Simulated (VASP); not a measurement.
# Gap, carriers and strain in Ta2PdSe6

Aim: the gap of Ta2PdSe6, the masses at its band edges and their response to strain. The start is a computed cell from the Materials Project.

Program: VASP 6.6.1. Level of theory: LDA; plane waves and PAW (Ta_pv, Pd, Se), in the first sound run; inputs show where later runs differ. Results are calculated unless marked as measured.

### Step 1. The starting structure

The structure is monoclinic, space group C2/m (No. 12). Conventional cell: a = 13.138 Å, b = 3.400 Å, c = 10.751 Å, α = 90.00°, β = 118.28°, γ = 90.00°. Nearest to Ta lie 7 Se at 2.61 to 2.75 Å. Nearest to Pd lie 4 Se at 2.46 Å. Nearest to Se lie 1 Pd at 2.46 Å and 2 Ta at 2.61 Å. Se has 3 Ta at 2.63 to 2.75 Å nearest. Nearest to Se lie 1 Pd at 2.46 Å and 2 Ta at 2.62 Å. Farther neighbours and most contacts between anions are not listed.

### Step 2. Relaxation of the atoms

The cell is kept as given; the atoms are relaxed first, so that no residual force shifts the band edges.

INCAR

```
SYSTEM = Ta2PdSe6
PREC = Accurate
ENCUT = 400
EDIFF = 1E-06
NELM = 100
ISMEAR = 0
SIGMA = 0.02
LREAL = .FALSE.
ALGO = Normal
GGA = CA
NBANDS = 43
LORBIT = 11
LWAVE = .FALSE.
LCHARG = .FALSE.
KPAR = 8
IBRION = 2
NSW = 40
ISIF = 2
EDIFFG = -0.005
```

POSCAR

```
Ta2PdSe6
1.0
    6.5689680000     -1.6998340000      0.0000000000
    6.5689680000      1.6998340000      0.0000000000
   -5.0943160000      0.0000000000      9.4678490000
Ta Pd Se
2 1 6
Direct
    0.6808220000      0.6808220000      0.2918740000
    0.3191780000      0.3191780000      0.7081260000
    0.0000000000      0.0000000000      0.0000000000
    0.2128580000      0.2128580000      0.1295010000
    0.7871420000      0.7871420000      0.8704990000
    0.6629060000      0.6629060000      0.5365250000
    0.0129370000      0.0129370000      0.2363030000
    0.9870630000      0.9870630000      0.7636970000
    0.3370940000      0.3370940000      0.4634750000
```

KPOINTS

```
Automatic mesh
0
Gamma
8 8 4
0 0 0
```

PAW data sets: Ta_pv, Pd and Se (LDA family, release 64).

Launch:

```sh
$ mpirun -np 8 vasp_std
```

The program printed:

```text
[banner, memory and clock lines left out]
running    8 mpi-ranks, on    1 nodes
 distrk:  each k-point on    1 cores,    8 groups
 distr:  one band on    1 cores,    1 groups

 POSCAR found type information on POSCAR TaPdSe
 POSCAR found :  3 types and       9 ions
|                                                                             |
|           W    W    AA    RRRRR   N    N  II  N    N   GGGG   !!!           |
|           W    W   A  A   R    R  NN   N  II  NN   N  G    G  !!!           |
|           W    W  A    A  R    R  N N  N  II  N N  N  G       !!!           |
|           W WW W  AAAAAA  RRRRR   N  N N  II  N  N N  G  GGG   !            |
|           WW  WW  A    A  R   R   N   NN  II  N   NN  G    G                |
|           W    W  A    A  R    R  N    N  II  N    N   GGGG   !!!           |
|                                                                             |
|     For optimal performance we recommend to set                             |
|       NCORE = 2 up to number-of-cores-per-socket                            |
|     NCORE specifies how many cores store one orbital (NPAR=cpu/NCORE).      |
|     This setting can greatly improve the performance of VASP for DFT.       |
|     The default, NCORE=1 might be grossly inefficient on modern             |
|     multi-core architectures or massively parallel machines. Do your        |
|     Unfortunately you need to use the default for GW and RPA                |
|     calculations (for HF NCORE is supported but not extensively tested      |
|     yet).                                                                   |
|                                                                             |

 LDA part: xc-table for (Slater(with rela. corr.)+CA(PZ))
 , standard interpolation
 POSCAR, INCAR and KPOINTS ok, starting setup
 FFT: planning ... GRIDC
 FFT: planning ... GRID_SOFT
 FFT: planning ... GRID
 WAVECAR not read
 entering main loop
       N       E                     dE             d eps       ncg     rms          rms(c)
DAV:   1     0.414832458041E+03    0.41483E+03   -0.27980E+04  7340   0.115E+03
DAV:   2    -0.359080349180E+02   -0.45074E+03   -0.43703E+03  8142   0.281E+02
DAV:   3    -0.657546681368E+02   -0.29847E+02   -0.29273E+02  7980   0.679E+01
DAV:   4    -0.664944363082E+02   -0.73977E+00   -0.73378E+00  8592   0.109E+01
DAV:   5    -0.665128827201E+02   -0.18446E-01   -0.18411E-01  8394   0.163E+00    0.232E+01
DAV:   6    -0.638398110407E+02    0.26731E+01   -0.17464E+01  8504   0.201E+01    0.112E+01
DAV:   7    -0.633387141470E+02    0.50110E+00   -0.50252E+00  8293   0.110E+01    0.624E+00
DAV:   8    -0.631680274431E+02    0.17069E+00   -0.54121E-01  8370   0.413E+00    0.104E+00
DAV:   9    -0.631612002819E+02    0.68272E-02   -0.77328E-02  9098   0.108E+00    0.402E-01
DAV:  10    -0.631601286342E+02    0.10716E-02   -0.96020E-03  8426   0.516E-01    0.190E-01
DAV:  11    -0.631599706521E+02    0.15798E-03   -0.23632E-03  7986   0.364E-01    0.970E-02
DAV:  12    -0.631599104341E+02    0.60218E-04   -0.36090E-04  8199   0.147E-01    0.548E-02
DAV:  13    -0.631599166850E+02   -0.62509E-05   -0.71085E-05  8086   0.383E-02    0.232E-02
DAV:  14    -0.631599131035E+02    0.35815E-05   -0.22054E-05  8679   0.262E-02    0.971E-03
DAV:  15    -0.631599131570E+02   -0.53436E-07   -0.26574E-06  5563   0.934E-03
   1 F= -.63159913E+02 E0= -.63159489E+02  d E =-.631599E+02
 curvature:   0.00 expect dE= 0.000E+00 dE for cont linesearch  0.000E+00
 trial: gam= 0.00000 g(F)=  0.309E-01 g(S)=  0.000E+00 ort = 0.000E+00 (trialstep = 0.100E+01)
 search vector abs. value=  0.309E-01
 bond charge predicted
       N       E                     dE             d eps       ncg     rms          rms(c)
DAV:   1    -0.631670503343E+02   -0.71372E-02   -0.20860E+00  6708   0.708E+00    0.690E-01
DAV:   2    -0.631800982551E+02   -0.13048E-01   -0.15832E-01  6961   0.200E+00    0.301E-01
DAV:   3    -0.631799638560E+02    0.13440E-03   -0.37123E-03  8346   0.484E-01    0.193E-01
DAV:   4    -0.631798905995E+02    0.73256E-04   -0.60439E-04  7728   0.220E-01    0.115E-01
DAV:   5    -0.631798588417E+02    0.31758E-04   -0.22929E-04  7834   0.103E-01    0.148E-02
DAV:   6    -0.631798559225E+02    0.29192E-05   -0.33175E-05  8057   0.265E-02    0.110E-02
DAV:   7    -0.631798550938E+02    0.82869E-06   -0.29388E-06  6362   0.920E-03
   2 F= -.63179855E+02 E0= -.63179461E+02  d E =-.199419E-01
[... from here on, the cycles between the ionic steps are left out ...]
   3 F= -.63181537E+02 E0= -.63181156E+02  d E =-.216242E-01
   4 F= -.63185399E+02 E0= -.63185027E+02  d E =-.386206E-02
   5 F= -.63185975E+02 E0= -.63185613E+02  d E =-.443785E-02
   6 F= -.63187411E+02 E0= -.63187051E+02  d E =-.143628E-02
   7 F= -.63188381E+02 E0= -.63188022E+02  d E =-.240571E-02
   8 F= -.63189187E+02 E0= -.63188822E+02  d E =-.806480E-03
   9 F= -.63189262E+02 E0= -.63188893E+02  d E =-.881131E-03
  10 F= -.63189819E+02 E0= -.63189452E+02  d E =-.557182E-03
  11 F= -.63190000E+02 E0= -.63189638E+02  d E =-.738065E-03
  12 F= -.63190226E+02 E0= -.63189868E+02  d E =-.225515E-03
  13 F= -.63190356E+02 E0= -.63190006E+02  d E =-.355760E-03
  14 F= -.63190395E+02 E0= -.63190044E+02  d E =-.394922E-04
  15 F= -.63190398E+02 E0= -.63190047E+02  d E =-.421675E-04
 curvature:  -1.04 expect dE=-0.246E-04 dE for cont linesearch -0.685E-09
 trial: gam= 0.35217 g(F)=  0.235E-04 g(S)=  0.000E+00 ort = 0.250E-06 (trialstep = 0.165E+01)
 search vector abs. value=  0.355E-04
 bond charge predicted
       N       E                     dE             d eps       ncg     rms          rms(c)
DAV:   1    -0.631903990321E+02   -0.95785E-06   -0.40956E-03  6714   0.252E-01    0.275E-02
DAV:   2    -0.631904191925E+02   -0.20160E-04   -0.23905E-04  7657   0.616E-02    0.107E-02
DAV:   3    -0.631904187855E+02    0.40694E-06   -0.33646E-06  7573   0.888E-03
  16 F= -.63190419E+02 E0= -.63190067E+02  d E =-.207360E-04
 trial-energy change:   -0.000021  1 .order   -0.000021   -0.000039   -0.000002
 step:   1.7504(harm=  1.7504)  dis= 0.00139  next Energy=   -63.190419 (dE=-0.207E-04)
 reached required accuracy - stopping structural energy minimisation
```

Wall time 7.4 min (8 MPI ranks of Intel Xeon 6975P-C (Granite Rapids), shared host); peak memory 5.3 GiB; 59 min of CPU time.

Lines that name or quote the potential files are left out of all logs, and their timing lines are given in words.

OUTCAR, selected parts (step 2):

```text
ion  position               nearest neighbor table
   1  0.681  0.681  0.292-   4 2.61   4 2.61   7 2.62   7 2.62   9 2.63   9 2.63   6 2.75   3 3.36
                             3 3.36
   2  0.319  0.319  0.708-   5 2.61   5 2.61   8 2.62   8 2.62   6 2.63   6 2.63   9 2.75   3 3.36
                             3 3.36
   3  0.000  0.000  0.000-   4 2.46   5 2.46   7 2.46   8 2.46   1 3.36   1 3.36   2 3.36   2 3.36

  LATTYP: Found a base centered monoclinic cell.
 ALAT       =    13.1379360000
 B/A-ratio  =     0.2587672828
 C/A-ratio  =     0.8183463708
 COS(beta)  =    -0.4738289351

 Subroutine GETGRP returns: Found  4 space group operations
 (whereof  4 operations were pure point group operations)

The static configuration has the point symmetry C_2h.

 Found     78 irreducible k-points:

   k-points           NKPTS =     78   k-points in BZ     NKDIM =     78   number of bands    NBANDS=     43

   dimension x,y,z NGX =    48 NGY =   48 NGZ =   70
   dimension x,y,z NGXF=    96 NGYF=   96 NGZF=  140

   ENCUT  =  400.0 eV  29.40 Ry    5.42 a.u.  11.07 11.07 17.53*2*pi/ulx,y,z

   NELECT =      68.0000    total number of electrons

 k-points in reciprocal lattice and weights: Automatic mesh
   0.00000000  0.00000000  0.00000000       0.004
   0.12500000  0.00000000 -0.00000000       0.016
   0.25000000  0.00000000 -0.00000000       0.016
   0.37500000  0.00000000 -0.00000000       0.016
   0.50000000  0.00000000 -0.00000000       0.008
   0.12500000  0.12500000 -0.00000000       0.008
   0.25000000  0.12500000 -0.00000000       0.016
   0.37500000  0.12500000 -0.00000000       0.016
   0.50000000  0.12500000 -0.00000000       0.016
[...]
-0.37500000  0.37500000  0.50000000       0.008
   0.50000000  0.50000000  0.50000000       0.004

 average (electrostatic) potential at core
       1 -39.9840       2 -39.9840       3 -77.3027       4 -60.5458       5 -60.5458
       6 -60.4624       7 -60.6471       8 -60.6471       9 -60.4624

 E-fermi :   3.6764

 k-point     1 :       0.0000    0.0000    0.0000
  band No.  band energies     occupation
    ...
     30       2.3145      2.00000
     31       2.5996      2.00000
     32       3.0132      2.00000
     33       3.6526      1.90809
     34       3.6780      0.91008
     35       4.0905      0.00000
     36       5.0160      0.00000
     37       5.3621      0.00000
     38       5.5197      0.00000
     39       6.0861      0.00000
    ...

 k-point     2 :       0.1250    0.0000   -0.0000
  band No.  band energies     occupation
    ...
     30       2.4118      2.00000
     31       2.6307      2.00000
     32       2.7422      2.00000
     33       3.0744      2.00000
     34       3.5181      2.00000
     35       4.3579      0.00000
     36       5.1544      0.00000
     37       5.2220      0.00000
     38       5.8077      0.00000
     39       6.1037      0.00000
    ...

 k-point     3 :       0.2500    0.0000   -0.0000
  band No.  band energies     occupation
    ...
     30       1.9702      2.00000
     31       2.2880      2.00000
     32       2.4143      2.00000
     33       2.7745      2.00000
     34       3.4959      2.00000
     35       4.6805      0.00000
     36       5.3297      0.00000
     37       5.4231      0.00000
     38       5.6883      0.00000
     39       5.8087      0.00000
    ...

  Total       -2.3079452     -5.3840174     -6.0011708      0.0000000      0.0000000     -0.5658204
  in kB      -17.4884408    -40.7973598    -45.4738366      0.0000000      0.0000000     -4.2875010
  external PRESSURE =     -34.5865457 kB  Pullay stress =       0.0000000 kB

  energy-cutoff  :      400.00
  volume of cell :      211.44
      direct lattice vectors                 reciprocal lattice vectors
     6.568968000 -1.699834000  0.000000000     0.076115457 -0.294146370  0.040955046
     6.568968000  1.699834000  0.000000000     0.076115457  0.294146370  0.040955046
    -5.094316000  0.000000000  9.467849000     0.000000000  0.000000000  0.105620611

 POSITION                                       TOTAL-FORCE (eV/Angst)
 -----------------------------------------------------------------------------------
      7.42439      0.00000      2.74153        -0.000043     -0.000000      0.002735
      0.61923      0.00000      6.72632         0.000043     -0.000000     -0.002735
     13.13794      0.00000      0.00000         0.000000      0.000000      0.000000
      2.10875      0.00000      1.23824         0.000132     -0.000000     -0.000071
      5.93487      0.00000      8.22961        -0.000132     -0.000000      0.000071
      6.02970      0.00000      5.09478         0.000526     -0.000000      0.001143
     -1.04801      0.00000      2.21887        -0.001136     -0.000000     -0.002370
      9.09163      0.00000      7.24898         0.001136     -0.000000      0.002370
      2.01392      0.00000      4.37307        -0.000526     -0.000000     -0.001143
 -----------------------------------------------------------------------------------
    total drift:                                0.000000      0.000000      0.000000

  FREE ENERGIE OF THE ION-ELECTRON SYSTEM (eV)
  ---------------------------------------------------
  free  energy   TOTEN  =       -63.1904187855 eV

  energy  without entropy=      -63.1897161270  energy(sigma->0) =      -63.19006746

 reached required accuracy - stopping structural energy minimisation

 total charge
# of ion       s       p       d       tot
------------------------------------------
    1        0.300   6.171   2.314   8.786
    2        0.300   6.171   2.314   8.786
    3        0.469   0.547   8.523   9.539
    4        1.478   2.335   0.054   3.866
    5        1.478   2.335   0.054   3.866
    6        1.477   2.332   0.048   3.857
    7        1.480   2.315   0.053   3.849
    8        1.480   2.315   0.053   3.849
    9        1.477   2.332   0.048   3.857
--------------------------------------------------
tot          9.940  26.854  13.460  50.254

[... 3 further parts left out ...]
```

CONTCAR:

```
Ta2PdSe6
   1.00000000000000
     6.5689679999999999   -1.6998340000000001    0.0000000000000000
     6.5689679999999999    1.6998340000000001    0.0000000000000000
    -5.0943160000000001    0.0000000000000000    9.4678489999999993
  Ta              Pd              Se
     2     1     6
Direct
     0.6773901196301272    0.6773901196301272    0.2895620283426522
     0.3226098803698725    0.3226098803698725    0.7104379716573473
     1.0000000000000000    1.0000000000000000    0.0000000000000000
     0.2112206589314237    0.2112206589314237    0.1307840231359485
     0.7887793410685762    0.7887793410685762    0.8692159768640514
     0.6676103895731325    0.6676103895731325    0.5381138066038105
     0.0111043825364761    0.0111043825364761    0.2343583460628208
     0.9888956174635239    0.9888956174635239    0.7656416539371791
     0.3323896104268676    0.3323896104268676    0.4618861933961895
```

The run keeps the 4 symmetry operations of its start, so it cannot find a distortion of lower symmetry.

The steps of the relaxation:

```tsv
step	energy less that of the first step (eV)	largest force (eV/Å)
1	0.0000	0.3168
2	-0.0199	0.2102
3	-0.0216	0.1844
4	-0.0255	0.0790
5	-0.0261	0.0893
6	-0.0275	0.0674
7	-0.0285	0.0703
8	-0.0293	0.0410
9	-0.0293	0.0506
10	-0.0299	0.0392
11	-0.0301	0.0293
12	-0.0303	0.0176
13	-0.0304	0.0178
14	-0.0305	0.0125
15	-0.0305	0.0115
16	-0.0305	0.0027
```

The atoms that moved most (Å):

```tsv
atom	dx	dy	dz	length
Se6	0.054	0.000	0.015	0.056
Se9	-0.054	0.000	-0.015	0.056
Ta1	-0.033	0.000	-0.022	0.040
Ta2	0.033	0.000	0.022	0.040
Se5	0.028	0.000	-0.012	0.031
Se4	-0.028	0.000	0.012	0.031
Se7	-0.014	0.000	-0.018	0.023
Se8	0.014	0.000	0.018	0.023
```

The relaxed structure:

```xyz
9
Lattice="6.5690 -1.6998 0.0000 6.5690 1.6998 0.0000 -5.0943 0.0000 9.4678" Properties=species:S:1:pos:R:3 pbc="T T T"
Ta    7.4244    0.0000    2.7415
Ta    0.6192    0.0000    6.7263
Pd    0.0000    0.0000    0.0000
Se    2.1087    0.0000    1.2382
Se    5.9349    0.0000    8.2296
Se    6.0297    0.0000    5.0948
Se   -1.0480    0.0000    2.2189
Se    9.0916    0.0000    7.2490
Se    2.0139    0.0000    4.3731
```

Numbers from this step:

```yaml
scf_cycles: 95
electrons: 68
bands: 43
irreducible_k_points: 78
symmetry_operations: 4
free_energy_toten: -63.1904 eV
energy_at_zero_smearing: -63.1901 eV
fermi_energy: 3.676 eV
pressure: -3.459 GPa
metallic: yes
```

The relaxation ends 3.4 meV an atom lower, with a largest force of 0.0027 eV/Å.

[end of part 1 of 3]

[Lines on the potential files, build, host, timing and source positions are cut from VASP's logs without a mark.]

[Logs are printed without paths, hosts, clocks, repeated set-up lines and the standing remarks that a program may print on its own settings, such as how far it seeks lower states.]

[Hosts, paths, dates, database ids (printed as entryN), source tags and the programs' standing remarks are cut or masked in the printed files.]

[In band tables of VASP the shares of atoms and orbitals are scaled to a sum of 1 inside the atoms' spheres.]
